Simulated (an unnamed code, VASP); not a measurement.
**AlP in two plane-wave programs**

One calculation is typed for both programs; each brings its own data sets. How far apart do they land? The structure shown is the end of the unnamed-code relaxation below.

Method: plane waves, with VASP 6.6.1 beside it; HSE06, in the unnamed code.

### 1. Set-up

Symmetry: F-43m, No. 216, cubic system. Conventional cell: a = 5.476 Å, b = 5.476 Å, c = 5.476 Å, α = 90.00°, β = 90.00°, γ = 90.00°. Nearest to Al lie 4 P at 2.37 Å. P has 4 Al at 2.37 Å nearest. Farther neighbours are not listed.

### 2. The unnamed code: relaxation, HSE06

The unnamed code runs on its default PAW (the set named soft_2) files.

This run makes the geometry at which the two programs are then compared.

File input.yaml:

```yaml
crystal:
  lattice:
    - [0.0, 2.7534005825, 2.7534005825]
    - [2.7534005825, 0.0, 2.7534005825]
    - [2.7534005825, 2.7534005825, 0.0]
  atoms:
    - { symbol: Al, position: [0.0, 0.0, 0.0] }
    - { symbol: P, position: [0.25, 0.25, 0.25] }
kpoints:
  mp_grid: { grid: [6, 6, 6] }
hamiltonian:
  xc: hse06
scf:
  occupations: { method: fixed }
output:
  forces: true
  stress: true
  eigenvalues: true
relax:
  adjacent_minimum: "off"
  f_tol: 0.001
  max_steps: 60
  cell: { stress_tol: 0.01 }
```

Started as:

```sh
$ dft run input.yaml --threads 4 --pin off --max-ram 15360MiB --backend cpu --events-out ev --progress --plain --runs-dir out
```

Numbers of over 12 decimals in the logs are rounded to 6 here.

What it wrote:

```text
Engine: dft, x86_64-unknown-linux-gnu
Pseudopotentials: kind: paw
Pseudopotential: Al, paw, valence charge 3, recommended cutoff 420 eV (normal), Al.paw
Pseudopotential: P, paw, valence charge 5, recommended cutoff 420 eV (normal), P.paw
Functional definition: HSE06
  parameter a = 0.25
  parameter omega = 0.11/bohr
  exchange = pbe_x - a*pbe_x_sr(omega) + a*exact_x_sr(omega)
  correlation = pbe_c
davidson cushion auto → on  (no smearing: the cushion is to keep the highest requested band from converging to the state above it; pin scf.eigensolver.cushion to override)
Crystal: 2 atoms, lattice volume = 41.748 Å³
Basis set: ecut = 420 eV, 869 PW (Γ), exchange–correlation on 54×54×54 points (8 copies of the dense FFT grid, shifted against one another)
Bands: 8, of which v1, the nominal top of the filled ones, is band 4 counted from 1 (3 counted from 0)
Symmetry: 24 space group operations
Space group: F-43m (ITA 216), of the structure as read, at distance tolerance 3.5e-5 Å
k-points: 16 of 216 (time reversal used)
Non-local potential: Al, projectors of the file, l = 0: 2, l = 1: 2, l = 2: 1
Non-local potential: P, projectors of the file, l = 0: 2, l = 1: 2, l = 2: 2
PAW form: soft (Blöchl's): semilocal exchange-correlation on the pseudo side does not see the compensation charge
PAW frozen core: Al, regenerated for the run's functional, and the local potential with it (the file was generated under x = pbe(κ = 0.804, μ = 0.219515), c = pbe(β = 0.066725))
PAW frozen core: P, regenerated for the run's functional, and the local potential with it (the file was generated under x = pbe(κ = 0.804, μ = 0.219515), c = pbe(β = 0.066725))
PAW one-centre angular grid: Al, 110 points (default); XC on 64 Gauss nodes
PAW one-centre angular grid: P, 110 points (default); XC on 64 Gauss nodes
Initial density: superposition of atomic densities (neutral atoms: chi_scale 0, normalization atom), corrected by the library's trained network
Initial wavefunctions: pseudopotential atomic-orbital guess
Functional: x = pbe(κ = 0.804, μ = 0.219515), c = pbe(β = 0.066725), warm-up for x = pbe(κ = 0.804, μ = 0.219515) + 0.25 (exact − pbe) at short range (hse, ω = 0.207870 Å⁻¹), c = pbe(β = 0.066725); HSE06 as pw.x's `hse` composes it (authors' and Libxc's form: `xc: wpbeh`)
SCF iter   1: F=—  HF=-1294.430338 eV  |F-HF|=—  |Δ(HF+E_count)|=         —  Δρ=1.29e-3  dr2=1.24e-3  ethr=1.77e-3  ⟨swp⟩=7.2  Hψ=742  notcnv=0
preconditioner: auto → none  [insulator: Δε(μ)=1.606 eV  Ē_g=9.846 eV  n_scr=8 (ndim 8)  ℏωp=16.3 eV  f_vac=0.000]
iter 2 solved again at ethr=5.99e-7 eV; its pass at ethr=1.55e-5 eV (dr2=4.79e-5 eV) is discarded
SCF iter   2: F=-1294.430287 eV  HF=-1294.430242 eV  |F-HF|=4.46e-5  |Δ(HF+E_count)|=   9.62e-5  Δρ=3.54e-4  dr2=4.79e-5  ethr=5.99e-7  ⟨swp⟩=2.9  Hψ=789  notcnv=0
SCF 1 stopped early in 2 iterations: F = -1294.430287 eV  dr2 = 4.79e-5
  greatest PAW one-centre occupation: 0.779 electrons in one spin orbital (limit 2), on the P atom at site 1 (counted from 0), in its partial waves of l = 0
Initial density: handed on by an earlier stage of this run
Initial wavefunctions: those handed on with the density
Functional: x = pbe(κ = 0.804, μ = 0.219515) + 0.25 (exact − pbe) at short range (hse, ω = 0.207870 Å⁻¹), c = pbe(β = 0.066725); HSE06 as pw.x's `hse` composes it (authors' and Libxc's form: `xc: wpbeh`)
Exchange kernel: α = 0.2500, screened, ω = 0.2079 Å⁻¹, Wigner–Seitz truncation, v(0) = 1046.4943 eV·Å³, q-mesh 6×6×6, nearest image of the exchange supercell L = 23.36 Å, pair-density grid 15×15×15, without the augmentation charges, whose exchange is taken in its separable form by FFT convolution over the k-point mesh (sized by the pseudopotential files, 24×24×24 at the most), smooth part of the exact exchange by density-matrix convolution
Frozen-core exchange: fock
SCF iter   1: F=—  HF=-1295.436283 eV  |F-HF|=—  |Δ(HF+E_count)|=         —  Δρ=2.36e-3  dr2=2.19e-3  ethr=5.99e-6  ⟨swp⟩=6.2  Hψ=691  notcnv=0
preconditioner: auto → none  [insulator: Δε(μ)=2.282 eV  Ē_g=11.272 eV  n_scr=8 (ndim 8)  ℏωp=16.3 eV  f_vac=0.000]
SCF iter   2: F=—  HF=-1295.435268 eV  |F-HF|=—  |Δ(HF+E_count)|=   1.01e-3  Δρ=1.10e-3  dr2=5.61e-4  ethr=5.99e-6  ⟨swp⟩=3.0  Hψ=401  notcnv=0
SCF iter   3: F=—  HF=-1295.437110 eV  |F-HF|=—  |Δ(HF+E_count)|=   1.84e-3  Δρ=4.28e-4  dr2=8.01e-5  ethr=4.31e-6  ⟨swp⟩=2.9  Hψ=376  notcnv=0
SCF iter   4: F=—  HF=-1295.437084 eV  |F-HF|=—  |Δ(HF+E_count)|=   2.52e-5  Δρ=6.25e-5  dr2=4.95e-6  ethr=8.98e-7  ⟨swp⟩=2.6  Hψ=332  notcnv=0
SCF iter   5: F=-1295.437113 eV  HF=-1295.437114 eV  |F-HF|=9.78e-7  |Δ(HF+E_count)|=   2.91e-5  Δρ=6.32e-5  dr2=1.69e-6  ethr=1.50e-8  ⟨swp⟩=4.1  Hψ=503  notcnv=0
SCF 2 stopped early in 5 iterations: F = -1295.437113 eV  dr2 = 1.69e-6
[...]
SCF 8 stopped early in 6 iterations: F = -1295.440449 eV  dr2 = 4.50e-9
hybrid outer 1: dexx = +2.803e-5 eV, tail = 5.10e-8 eV
[...]
Exchange kernel: α = 0.2500, screened, ω = 0.2079 Å⁻¹, Wigner–Seitz truncation, v(0) = 1046.4592 eV·Å³, q-mesh 6×6×6, nearest image of the exchange supercell L = 23.23 Å, pair-density grid 15×15×15, without the augmentation charges, whose exchange is taken in its separable form by FFT convolution over the k-point mesh (sized by the pseudopotential files, 24×24×24 at the most), smooth part of the exact exchange by density-matrix convolution
Frozen-core exchange: fock
iter 1 solved again at ethr=5.79e-11 eV; its pass at ethr=1.00e-1 eV (dr2=4.63e-9 eV) is discarded
SCF iter   1: F=—  HF=-1295.440328 eV  |F-HF|=—  |Δ(HF+E_count)|=         —  Δρ=1.14e-5  dr2=5.47e-9  ethr=5.79e-11  ⟨swp⟩=11.7  Hψ=1256  notcnv=0  reapply=1
preconditioner: auto → none  [insulator: Δε(μ)=2.377 eV  Ē_g=11.649 eV  n_scr=8 (ndim 8)  ℏωp=16.4 eV  f_vac=0.000]
SCF iter   2: F=—  HF=-1295.440328 eV  |F-HF|=—  |Δ(HF+E_count)|=   4.27e-8  Δρ=5.77e-6  dr2=1.74e-9  ethr=5.79e-11  ⟨swp⟩=3.0  Hψ=384  notcnv=0
iter 3 solved again at ethr=1.00e-12 eV; its pass at ethr=1.55e-11 eV (dr2=3.98e-11 eV) is discarded
SCF iter   3: F=—  HF=-1295.440328 eV  |F-HF|=—  |Δ(HF+E_count)|=   1.51e-8  Δρ=4.09e-7  dr2=4.20e-11  ethr=1.00e-12  ⟨swp⟩=2.0  Hψ=768  notcnv=0
SCF iter   4: F=—  HF=-1295.440328 eV  |F-HF|=—  |Δ(HF+E_count)|=  9.21e-11  Δρ=6.18e-8  dr2=1.92e-12  ethr=1.00e-12  ⟨swp⟩=11.7  Hψ=762  notcnv=0
SCF iter   5: F=-1295.440328 eV  HF=-1295.440328 eV  |F-HF|=5.16e-11  |Δ(HF+E_count)|=  9.09e-13  Δρ=1.24e-8  dr2=2.16e-13  ethr=1.00e-12  ⟨swp⟩=2.0  Hψ=320  notcnv=0
SCF 11 converged in 5 iterations: F = -1295.440328 eV  dr2 = 2.16e-13
hybrid outer 1: dexx = +2.252e-10 eV, tail = 3.78e-12 eV
Exchange kernel: α = 0.2500, screened, ω = 0.2079 Å⁻¹, Wigner–Seitz truncation, v(0) = 1046.4592 eV·Å³, q-mesh 6×6×6, nearest image of the exchange supercell L = 23.23 Å, pair-density grid 15×15×15, without the augmentation charges, whose exchange is taken in its separable form by FFT convolution over the k-point mesh (sized by the pseudopotential files, 24×24×24 at the most), smooth part of the exact exchange by density-matrix convolution
Frozen-core exchange: fock
SCF iter   1: F=—  HF=-1295.440328 eV  |F-HF|=—  |Δ(HF+E_count)|=         —  Δρ=4.24e-8  dr2=1.13e-12  ethr=1.00e-12  ⟨swp⟩=9.5  Hψ=638  notcnv=0
SCF iter   2: F=-1295.440328 eV  HF=-1295.440328 eV  |F-HF|=2.27e-13  |Δ(HF+E_count)|=    0.00e0  Δρ=9.68e-9  dr2=2.52e-14  ethr=1.00e-12  ⟨swp⟩=2.0  Hψ=320  notcnv=0
SCF 12 converged in 2 iterations: F = -1295.440328 eV  dr2 = 2.52e-14
  Residual-converged pass: ⟨swp⟩=3.8  Hψ=336  notcnv=0  max |occ|·‖R‖ = 9.8e-9 eV (tolerance 1.0e-8 eV)  dr2=2.59e-14  dr2_onsite=1.73e-15  max |Δocc| = 0.0e0
hybrid outer 2: dexx = +7.816e-14 eV, tail = 5.47e-14 eV, Δε = 7.45e-7 eV (about 8.27e-8 eV left of the loop's levels)
relax step   4: F+E_penalty+E_count = -1295.44032780 eV  Δ(F+E_penalty+E_count) = +1.228e-4 eV  max|allowed force component| = 5.898e-17 eV/Å  Δτ_max = 0.0000 Å  P = +0.003 GPa  Ω = 41.057 Å³  stress off target by 2.62e-3 GPa  SCF on the basis re-selected at this cell (its energy is not comparable with the rows above)  (7 SCF iters)
basis re-selected at this cell: Δ(F+E_penalty+E_count) = +1.228e-4 eV, ΔP = -0.005 GPa vs the last step (what re-selecting the basis moved, of the pressure what is left beyond the Pulay correction that the steps carried, after the strain that the cell walked since its last selection, with what the two solves' SCF thresholds leave and, on support functions, any second-order correction that the steps lacked; it is no m [...]
hybrid SCF converged: 2 outer / 7 inner (+0 warm-up), last move |dexx| = 7.82e-14 eV, tail = 5.47e-14 eV
Stability not checked: this state was not tested for a lower state beside it, because the functional holds exact exchange (a hybrid, or Hartree-Fock), whose exchange loop this test does not read (fock_operator; see scf.lower_state_search)
Free energy (F): -1295.440328 eV
Frozen-core exchange: fock
Harris-Foulkes:  -1295.440328 eV  (|F-HF|=2.27e-13)
Internal energy: -1295.440328 eV  (E = F + TS)
E sigma→0 (E₀):  -1295.440328 eV
Fermi energy:    4.488241 eV
--- Per-component energies (eV) ---
  E_band       = -3.029421
  E_kinetic    = 93.763723
  E_local      = -82.319053  (includes V_loc(G=0)·N_el)
  E_nonlocal   = 43.780832
  E_hartree    = 25.240099
  E_xc         = -82.957612
  E_vxc        = -73.518395  (∫ρ·V_xc dr)
  E_exx        = -11.848772  (= α·E_x^exact, valence–valence)
  E_paw        = -1044.400166  (= ΣΔE_a)
  E_vpaw       = -11.519184  (= ΣTr[D̂ρ^β])
  E_aug_tail   = 0.000001  (compensation charges beyond the density's cutoff)
  E_ewald      = -236.578880
  E_core_change = -0.120500  (= ΣΔE_core)
  E_smearing   = -0.000000  (= −TS)
  E_closure    = 0.000000  (closes the sum)
  Σ components = -1295.440328   (vs F -1295.440328, Δ=0.00e0)
--- Forces (eV/Å), atoms counted from 1 ---
  atom   1  Al     0.00000000    -0.00000000    -0.00000000
  atom   2  P      0.00000000     0.00000000     0.00000000
  max |Σ_I F_I| component: 1.16e-17 eV/Å
--- Stress (GPa, compression-positive) ---
        0.002623      -0.000000       0.000000
       -0.000000       0.002623       0.000000
        0.000000       0.000000       0.002623
  P = ⅓ Tr σ = 0.0026 GPa (0.026 kbar)
--- Band table (eV; the first three rows and the last of 16) ---
  k-point 0: bands = ["-8.2068", "4.4882", "4.4882", "4.4882", "8.6567", "9.9811", "9.9811", "9.9811"]
  k-point 1: bands = ["-7.8752", "2.4948", "4.2299", "4.2299", "8.9907", "10.4425", "10.4425", "11.1091"]
  k-point 2: bands = ["-7.0117", "-0.2321", "3.8235", "3.8235", "8.3773", "10.4817", "10.4817", "13.4726"]
  k-point 15: bands = ["-5.6053", "-1.0205", "1.3466", "1.6321", "8.5830", "9.6822", "13.2279", "13.6060"]
--- Relaxed structure (3 steps of the walk, 3 accepted, 1 SCFs on fresh bases) ---
  F+E_penalty+E_count = -1295.44032780 eV   max|allowed force component| = 5.898e-17 eV/Å   (the final SCF, on the basis selected at the relaxed cell)
  cell:  # Å, volume = 41.0568 Å³
    - [0, 2.738115, 2.738115]
    - [2.738115, 0, 2.738115]
    - [2.738115, 2.738115, 0]
  atoms:
    - { symbol: Al, position: [0, 0, 0] }
    - { symbol: P, position: [0.25, 0.25, 0.25] }
```

Elapsed: 26 s, on 4 threads of Intel Xeon Platinum 8259CL at 2.50GHz (Skylake/Cascade Lake), shared host; peak memory 1 GiB.

### 3. VASP: single point, HSE06

The same cell, functional and mesh now go to VASP, with its own data sets.

Lines of VASP's logs that name or quote its potential files are left out.

The run reads the wave functions of an earlier VASP run, which isn't shown here.

File INCAR:

```
SYSTEM = AlP
PREC = Accurate
ENCUT = 400
EDIFF = 1E-06
NELM = 100
ISMEAR = 0
SIGMA = 0.01
LREAL = .FALSE.
ALGO = Normal
LHFCALC = .TRUE.
AEXX = 0.25
GGA = PE
HFSCREEN = 0.208
LASPH = .TRUE.
NBANDS = 10
PRECFOCK = Fast
LORBIT = 11
LWAVE = .FALSE.
LCHARG = .FALSE.
KPAR = 8
ISIF = 2
```

File POSCAR:

```
AlP
1.0
    0.0000000000      2.7381153100      2.7381153100
    2.7381153100      0.0000000000      2.7381153100
    2.7381153100      2.7381153100      0.0000000000
Al P
1 1
Direct
    0.0000000000      0.0000000000      0.0000000000
    0.2500000000      0.2500000000      0.2500000000
```

File KPOINTS:

```
Automatic mesh
0
Gamma
6 6 6
0 0 0
```

The projector-augmented-wave data sets are Al and P (PBE family, release 64).

Started as:

```sh
$ mpirun -np 8 vasp_std
```

What it wrote:

```text
[banner, memory and clock lines left out]
running    8 mpi-ranks, on    1 nodes
 distrk:  each k-point on    1 cores,    8 groups
 distr:  one band on    1 cores,    1 groups

 POSCAR found type information on POSCAR AlP
 POSCAR found :  2 types and       2 ions
|                                                                             |
|           W    W    AA    RRRRR   N    N  II  N    N   GGGG   !!!           |
|           W    W   A  A   R    R  NN   N  II  NN   N  G    G  !!!           |
|           W    W  A    A  R    R  N N  N  II  N N  N  G       !!!           |
|           W WW W  AAAAAA  RRRRR   N  N N  II  N  N N  G  GGG   !            |
|           WW  WW  A    A  R   R   N   NN  II  N   NN  G    G                |
|           W    W  A    A  R    R  N    N  II  N    N   GGGG   !!!           |
|                                                                             |
|     For optimal performance we recommend to set                             |
|       NCORE = 2 up to number-of-cores-per-socket                            |
|     NCORE specifies how many cores store one orbital (NPAR=cpu/NCORE).      |
|     This setting can greatly improve the performance of VASP for DFT.       |
|     The default, NCORE=1 might be grossly inefficient on modern             |
|     multi-core architectures or massively parallel machines. Do your        |
|     Unfortunately you need to use the default for GW and RPA                |
|     calculations (for HF NCORE is supported but not extensively tested      |
|     yet).                                                                   |
|                                                                             |

 LDA part: xc-table for (Slater+PW92), standard interpolation
 found WAVECAR, reading the header
 POSCAR, INCAR and KPOINTS ok, starting setup
 FFT: planning ... GRIDC
 FFT: planning ... GRID_SOFT
 FFT: planning ... GRID
 reading WAVECAR
 the WAVECAR file was read successfully
 initial charge from wavefunction
 entering main loop
       N       E                     dE             d eps       ncg     rms          rms(c)
DAV:   1    -0.119962457017E+02   -0.11996E+02   -0.52314E-01   404   0.373E+00    0.878E+00
DAV:   2    -0.119989019514E+02   -0.26562E-02   -0.71594E-03   380   0.584E-01    0.569E+00
DAV:   3    -0.119983567766E+02    0.54517E-03   -0.25136E-04   388   0.107E-01    0.346E+00
DAV:   4    -0.119981440452E+02    0.21273E-03   -0.48687E-05   366   0.409E-02    0.202E+00
DAV:   5    -0.119980708454E+02    0.73200E-04   -0.18494E-05   368   0.247E-02    0.116E+00
DAV:   6    -0.119980448241E+02    0.26021E-04   -0.63091E-06   396   0.148E-02    0.660E-01
DAV:   7    -0.119980362296E+02    0.85945E-05   -0.20250E-06   344   0.874E-03    0.378E-01
DAV:   8    -0.119980334844E+02    0.27453E-05   -0.61682E-07   186   0.518E-03    0.221E-01
DAV:   9    -0.119980325558E+02    0.92861E-06   -0.42282E-07   180   0.437E-03
   1 F= -.11998033E+02 E0= -.11998033E+02  d E =-.141269E-49
```

From OUTCAR (step 3):

```text
ion  position               nearest neighbor table
   1  0.000  0.000  0.000-   2 2.37   2 2.37   2 2.37   2 2.37
   2  0.250  0.250  0.250-   1 2.37   1 2.37   1 2.37   1 2.37

  LATTYP: Found a face centered cubic cell.
 ALAT       =     5.4762306200

 Subroutine GETGRP returns: Found 24 space group operations
 (whereof 24 operations were pure point group operations)

The static configuration has the point symmetry T_d .

 Found     16 irreducible k-points:

   k-points           NKPTS =     16   k-points in BZ     NKDIM =    216   number of bands    NBANDS=     10

   dimension x,y,z NGX =    28 NGY =   28 NGZ =   28
   dimension x,y,z NGXF=    56 NGYF=   56 NGZF=   56

   ENCUT  =  400.0 eV  29.40 Ry    5.42 a.u.   6.31  6.31  6.31*2*pi/ulx,y,z

   NELECT =       8.0000    total number of electrons

 k-points in reciprocal lattice and weights: Automatic mesh
   0.00000000  0.00000000  0.00000000       0.005
   0.16666667  0.00000000  0.00000000       0.037
   0.33333333  0.00000000  0.00000000       0.037
   0.50000000  0.00000000  0.00000000       0.019
   0.16666667  0.16666667  0.00000000       0.028
   0.33333333  0.16666667  0.00000000       0.111
   0.50000000  0.16666667  0.00000000       0.111
  -0.33333333  0.16666667  0.00000000       0.111
  -0.16666667  0.16666667  0.00000000       0.056
[...]
-0.33333333  0.33333333  0.16666667       0.111
  -0.33333333  0.50000000  0.16666667       0.056

  exchange ACFDT corr.  =         0.00000000  see jH, gK, PRB 81, 115126

 average (electrostatic) potential at core
       1 -71.2261       2 -79.1366

 E-fermi :   4.1270

 k-point     1 :       0.0000    0.0000    0.0000
  band No.  band energies     occupation
      1      -8.6940      2.00000
      2       4.0244      2.00000
      3       4.0244      2.00000
      4       4.0244      2.00000
      5       8.1687      0.00000
      6       9.5010      0.00000
      7       9.5010      0.00000
      8       9.5010      0.00000
      9      14.0300      0.00000
    ...

 k-point     2 :       0.1667    0.0000    0.0000
  band No.  band energies     occupation
      1      -8.3617      2.00000
      2       2.0218      2.00000
      3       3.7637      2.00000
      4       3.7637      2.00000
      5       8.5056      0.00000
      6       9.9666      0.00000
      7       9.9666      0.00000
      8      10.6341      0.00000
      9      13.3248      0.00000
    ...

 k-point     3 :       0.3333    0.0000    0.0000
  band No.  band energies     occupation
      1      -7.4961      2.00000
      2      -0.7117      2.00000
      3       3.3544      2.00000
      4       3.3544      2.00000
      5       7.8932      0.00000
      6      10.0179      0.00000
      7      10.0179      0.00000
      8      13.0078      0.00000
      9      14.3207      0.00000
    ...

  Total       -0.0622784     -0.0622784     -0.0622784      0.0000000      0.0000000      0.0000000
  in kB       -2.4303162     -2.4303162     -2.4303162      0.0000000      0.0000000      0.0000000
  external PRESSURE =      -2.4303162 kB  Pullay stress =       0.0000000 kB

  energy-cutoff  :      400.00
  volume of cell :       41.06
      direct lattice vectors                 reciprocal lattice vectors
     0.000000000  2.738115310  2.738115310    -0.182607357  0.182607357  0.182607357
     2.738115310  0.000000000  2.738115310     0.182607357 -0.182607357  0.182607357
     2.738115310  2.738115310  0.000000000     0.182607357  0.182607357 -0.182607357

 POSITION                                       TOTAL-FORCE (eV/Angst)
 -----------------------------------------------------------------------------------
      0.00000      0.00000      0.00000         0.000000     -0.000000     -0.000000
      1.36906      1.36906      1.36906        -0.000000      0.000000      0.000000
 -----------------------------------------------------------------------------------
    total drift:                               -0.000000     -0.000001     -0.000000

  FREE ENERGIE OF THE ION-ELECTRON SYSTEM (eV)
  ---------------------------------------------------
  free  energy   TOTEN  =       -11.9980325558 eV

  energy  without entropy=      -11.9980325558  energy(sigma->0) =      -11.99803256

 total charge
# of ion       s       p       d       tot
------------------------------------------
    1        0.449   0.397   0.000   0.847
    2        1.005   1.609   0.000   2.614
--------------------------------------------------
tot          1.454   2.006   0.000   3.461

[... 3 further parts left out ...]
```

The run ends at a pressure of -0.24 GPa.

### 4. Comparison

Known differences besides the potentials themselves: exact exchange at q = 0 is treated differently, which shows on coarse meshes; VASP keeps PBE cores, the unnamed code makes them for the functional; fixed occupations in the unnamed code, narrow Gaussian smearing in VASP; the cutoff is 420 eV in the unnamed code and 400 eV in VASP; the unnamed code's pressure holds a Pulay correction, VASP's none; VASP takes a coarser grid for exact exchange (PRECFOCK = Fast). Total energies have different zeros and are not compared.

Compared:

| quantity | unnamed code | VASP | difference |
| --- | --- | --- | --- |
| pressure (GPa) | 0.00 | -0.24 | +0.25 |
| gap on the k mesh (eV) | 2.283 | 2.285 | -0.002 |

A gap on the mesh is an upper bound, since the band edges may lie between its points.

### 5. Results

| Property | Result |
| --- | --- |
| difference in gap on the k mesh (single point, HSE06) | -0.0019 eV |

The difference in gap on the k mesh is -0.0019 eV (single point, HSE06), within the 0.08 eV picked in this series as the mark of a large difference. 1 further pair of this series is not shown here. How closely two codes agree says nothing of how well the functional describes the real material.

[Lines on the potential files, build, host, timing and source positions are cut from VASP's logs without a mark.]

[Logs are printed without paths, hosts, clocks, repeated set-up lines and the standing remarks that a program may print on its own settings, such as how far it seeks lower states.]

[Hosts, paths, dates, database ids (printed as entryN), source tags and the programs' standing remarks are cut or masked in the printed files.]

[VASP runs that did not converge can be left out without a line of their own.]
